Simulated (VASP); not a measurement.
# Y3Zr5 (I4/mmm) in VASP: single point with PBE

Aim: the single point of Y3Zr5 with PBE.

Program: VASP 6.6.1. These are calculated values, not measurements. Logs are shortened: lines on timing, memory, paths and dates and some standing lists are left out, and cuts for length are marked.

## 1. The cell of the first run

Symmetry: I4/mmm, No. 139, tetragonal system. Conventional cell: a = 6.620 Å, b = 6.620 Å, c = 9.450 Å, α = 90.00°, β = 90.00°, γ = 90.00°. Zr (site symmetry 2/m) has 6 Zr at 3.31 to 3.33 Å and 6 Y at 3.33 Å within 4.4 Å. Zr (site symmetry 4/mmm) has 4 Y at 3.31 Å and 8 Zr at 3.33 Å within 4.4 Å. Within 4.4 Å of Y (site symmetry mmm) lie 10 Zr at 3.31 to 3.33 Å and 2 Y at 3.31 Å. Within 4.4 Å of Y (site symmetry 4/mmm) lie 4 Y at 3.31 Å and 8 Zr at 3.33 Å.

## 2. Single point, PBE

INCAR

```
SYSTEM = Y3Zr5
PREC = Accurate
ENCUT = 520
EDIFF = 1E-6
ISMEAR = 0
SIGMA = 0.1
LREAL = .FALSE.
LASPH = .TRUE.
NELM = 100
ALGO = Normal
ISIF = 2
LWAVE = .FALSE.
LCHARG = .FALSE.
GGA = PE
NBANDS = 56
```

KPOINTS

```
regular mesh
0
G
  6 6 6
  0 0 0
```

POSCAR

```
Y3Zr5
1.0
   -4.7247750773      4.6808624537      0.0000000000
   -4.7247750773      0.0000000000      4.6808624537
    0.0000000000      4.6808624537      4.6808624537
Zr Y
5 3
Direct
    0.0000000000      0.0000000000      0.0000000000
    0.0000000000      0.0000000000      0.5000000000
    0.5000000000      0.5000000000      0.0000000000
    0.5000000000      0.0000000000      0.5000000000
    0.5000000000      0.5000000000      0.5000000000
    0.5000000000      0.0000000000      0.0000000000
    0.0000000000      0.5000000000      0.0000000000
    0.0000000000      0.5000000000      0.5000000000
```

Potentials or basis: VASP PAW PBE potentials, release 64 (Zr_sv, Y_sv).

Launch:

```sh
> cat potpaw_PBE.64/Zr_sv/POTCAR potpaw_PBE.64/Y_sv/POTCAR > POTCAR
> mpirun -np 1 vasp_std > vasp.out
```

OUTCAR:

```text
SYSTEM = Y3Zr5
   PREC = Accurate
   ENCUT = 520
   EDIFF = 1E-6
   ISMEAR = 0
   LREAL = .FALSE.
   LASPH = .TRUE.
   NELM = 100
   ISIF = 2
   GGA = PE

 ion  position               nearest neighbor table
   1  0.000  0.000  0.000-   2 3.31   2 3.31   3 3.31   3 3.31   4 3.33   8 3.33   7 3.33   7 3.33
                             8 3.33   6 3.33   4 3.33   6 3.33
   2  0.000  0.000  0.500-   1 3.31   1 3.31   5 3.31   5 3.31   6 3.33   7 3.33   8 3.33   7 3.33
                             8 3.33   4 3.33   4 3.33   6 3.33
   3  0.500  0.500  0.000-   5 3.31   5 3.31   1 3.31   1 3.31   6 3.33   8 3.33   7 3.33   4 3.33
                             6 3.33   4 3.33   7 3.33   8 3.33
   4  0.500  0.000  0.500-   6 3.31   6 3.31   8 3.31   8 3.31   3 3.33   5 3.33   3 3.33   5 3.33
                             2 3.33   1 3.33   2 3.33   1 3.33
   5  0.500  0.500  0.500-   3 3.31   3 3.31   2 3.31   2 3.31   6 3.33   7 3.33   8 3.33   4 3.33
                             6 3.33   4 3.33   7 3.33   8 3.33
   6  0.500  0.000  0.000-   4 3.31   4 3.31   7 3.31   7 3.31   3 3.33   5 3.33   3 3.33   5 3.33
                             1 3.33   1 3.33   2 3.33   2 3.33
   7  0.000  0.500  0.000-   8 3.31   8 3.31   6 3.31   6 3.31   5 3.33   3 3.33   1 3.33   2 3.33
                             1 3.33   3 3.33   5 3.33   2 3.33
   8  0.000  0.500  0.500-   7 3.31   7 3.31   4 3.31   4 3.31   3 3.33   5 3.33   1 3.33   2 3.33
                             2 3.33   3 3.33   1 3.33   5 3.33

  LATTYP: Found a body centered tetragonal cell.
 ALAT       =     6.6197391656
 C/A-ratio  =     1.4274807388

  Lattice vectors:

 A1 = (  -4.7247750773,   0.0000000000,  -4.6808624537)
 A2 = (  -4.7247750773,   0.0000000000,   4.6808624537)
 A3 = (   4.7247750773,   4.6808624537,   0.0000000000)

Analysis of symmetry for initial positions (statically):
=====================================================================
 Subroutine PRICEL returns:
 Original cell was already a primitive cell.

 Routine SETGRP: Setting up the symmetry group for a
 body centered tetragonal supercell.

 Subroutine GETGRP returns: Found 16 space group operations
 (whereof  4 operations were pure point group operations)
 out of a pool of 16 trial point group operations.

The static configuration has the point symmetry C_2h.
 The point group associated with its full space group is D_4h.

Analysis of symmetry for dynamics (positions and initial velocities):
=====================================================================
 Subroutine PRICEL returns:
 Original cell was already a primitive cell.

 Routine SETGRP: Setting up the symmetry group for a
[... 122 lines left out ...]
   NSW    =      0    number of steps for IOM
   IBRION =     -1    ionic relax: 0-MD 1-quasi-New 2-CG
   NFREE  =      0    steps in history (QN), initial steepest desc. (CG)
   ISIF   =      2    stress and relaxation
   ISYM   =      2    0-nonsym 1-usesym 2-fastsym
   POTIM  = 0.5000    time-step for ionic-motion
   TEBEG  =    0.0;   TEEND  =   0.0 temperature during run
   PSTRESS=    0.0 pullay stress
   NELECT =      93.0000    total number of electrons
   NUPDOWN=      -1.0000    fix difference up-down
   EMIN   =  10.00;   EMAX   =-10.00  energy-range for DOS
   EFERMI =   0.00;   METHOD = LEGACY
   ISMEAR =     0;   SIGMA  =   0.10  broadening in eV -4-tet -1-fermi 0-gaus
   EFERMI_NEDOS =   21; number of points for ismear=-14 and -15
   IALGO  =     38    algorithm
   IMIX   =      4    mixing-type and parameters
     AMIX     =   0.40;   BMIX     =  1.00
     AMIX_MAG =   1.60;   BMIX_MAG =  1.00
  volume/ion in A,a.u.               =      25.88       174.65
  Fermi-wavevector in a.u.,A,eV,Ry     =   1.253761  2.369265 21.387234  1.571917
  Thomas-Fermi vector in A             =   2.387599
   LORBIT       =      0    0 simple, 1 ext, 2 COOP (PROOUT), +10 PAW based schemes
   GGA     = PE    functional components
   LHFCALC =     F    Hartree Fock is set to
   AEXX    =    0.0000 exact exchange contribution
   IVDW    =     0    specifies the selected vdW correction
   LEPSILON=     F    determine dielectric tensor
   LRPA    =     F    only Hartree local field effects (RPA)
 non-spin polarized calculation
 Gauss-broadening in eV      SIGMA  =   0.10
  energy-cutoff  :      520.00
  volume of cell :      207.04
 maximum number of plane-waves:      5617
 NGX is ok and might be reduce to    50
   NGX = 25   NGY = 25   NGZ = 25

 number of electron      92.9999999 magnetization

 Free energy of the ion-electron system (eV)
  ---------------------------------------------------
  ext. energy  EPLUGINS =         0.00000000
  ---------------------------------------------------
  free energy    TOTEN  =       -60.79826867 eV

  energy without entropy =      -60.72379759  energy(sigma->0) =      -60.76103313

 E-fermi :   6.4686     XC(G=0): -10.5231

 val. band max:        6.4681319544   @ k =  -0.1667   0.0000   0.1667
 cond. band min:       6.4688741283   @ k =   0.5000   0.0000   0.5000
 fundamental gap:      0.0007421739
 Fermi energy:         6.4685743569

 k-point     1 :       0.0000    0.0000    0.0000
  band No.  band energies     occupation
      1     -42.3512      2.00000
      2     -42.2921      2.00000
      3     -42.2921      2.00000
      4     -42.2920      2.00000
      5     -42.2615      2.00000
      6     -35.6623      2.00000
[... 1405 lines left out ...]
     55       7.5645      0.00000
     56       8.0512      0.00000

 [... further k-points ...]
[... 5 lines left out ...]
  --------------------------------------------------------------------------------------
  -------------------------------------------------------------------------------------
  Total        0.0365118     -0.1705323     -0.1705323      0.0000000      0.0000000      0.0000000
  in kB        0.2825410     -1.3196362     -1.3196362      0.0000000      0.0000000      0.0000000
  external PRESSURE =      -0.7855772 kB  Pullay stress =       0.0000000 kB

 VOLUME and BASIS-vectors are now :
 -----------------------------------------------------------------------------
  energy-cutoff  :      520.00
  volume of cell :      207.04
      direct lattice vectors                 reciprocal lattice vectors
    -4.724775077  4.680862454  0.000000000    -0.105825143  0.106817922 -0.106817922
    -4.724775077  0.000000000  4.680862454    -0.105825143 -0.106817922  0.106817922
     0.000000000  4.680862454  4.680862454     0.105825143  0.106817922  0.106817922

 POSITION                                       TOTAL-FORCE (eV/Angst)
 -----------------------------------------------------------------------------------
      0.00000      0.00000      0.00000         0.000000     -0.000000      0.000000
      0.00000      2.34043      2.34043        -0.000000     -0.000000     -0.000000
     -4.72478      2.34043      2.34043        -0.000000      0.000000     -0.000000
     -2.36239      4.68086      2.34043         0.000000      0.000000     -0.000000
     -4.72478      4.68086      4.68086         0.000000      0.000000      0.000000
     -2.36239      2.34043      0.00000         0.000000      0.000000     -0.000000
     -2.36239      0.00000      2.34043         0.000000      0.000000     -0.000000
     -2.36239      2.34043      4.68086         0.000000      0.000000     -0.000000
 -----------------------------------------------------------------------------------
    total drift:                               -0.000000      0.000000      0.000000

  FREE ENERGIE OF THE ION-ELECTRON SYSTEM (eV)
  ---------------------------------------------------
  free  energy   TOTEN  =       -60.7982686749 eV

  energy  without entropy=      -60.7237975878  energy(sigma->0) =      -60.76103313
```

stdout:

```text
POSCAR found type information on POSCAR ZrY
 POSCAR found :  2 types and       8 ions
 scaLAPACK will be used
 LDA part: xc-table for (Slater+PW92), standard interpolation
 POSCAR, INCAR and KPOINTS ok, starting setup
 FFT: planning ... GRIDC
 FFT: planning ... GRID_SOFT
 FFT: planning ... GRID
 WAVECAR not read
 entering main loop
```

Run time: 11 min. Hardware: 1 thread of Intel Xeon Platinum 8259CL at 2.50GHz (Skylake/Cascade Lake), shared host; peak memory 0.51 GiB.

What came out:

| Property | Result |
| --- | --- |
| Free energy | -60.7983 eV |
| Pressure | -0.1 GPa |
| Band gap on the k mesh | zero (an odd number of electrons rules out a gap without spin polarisation) |
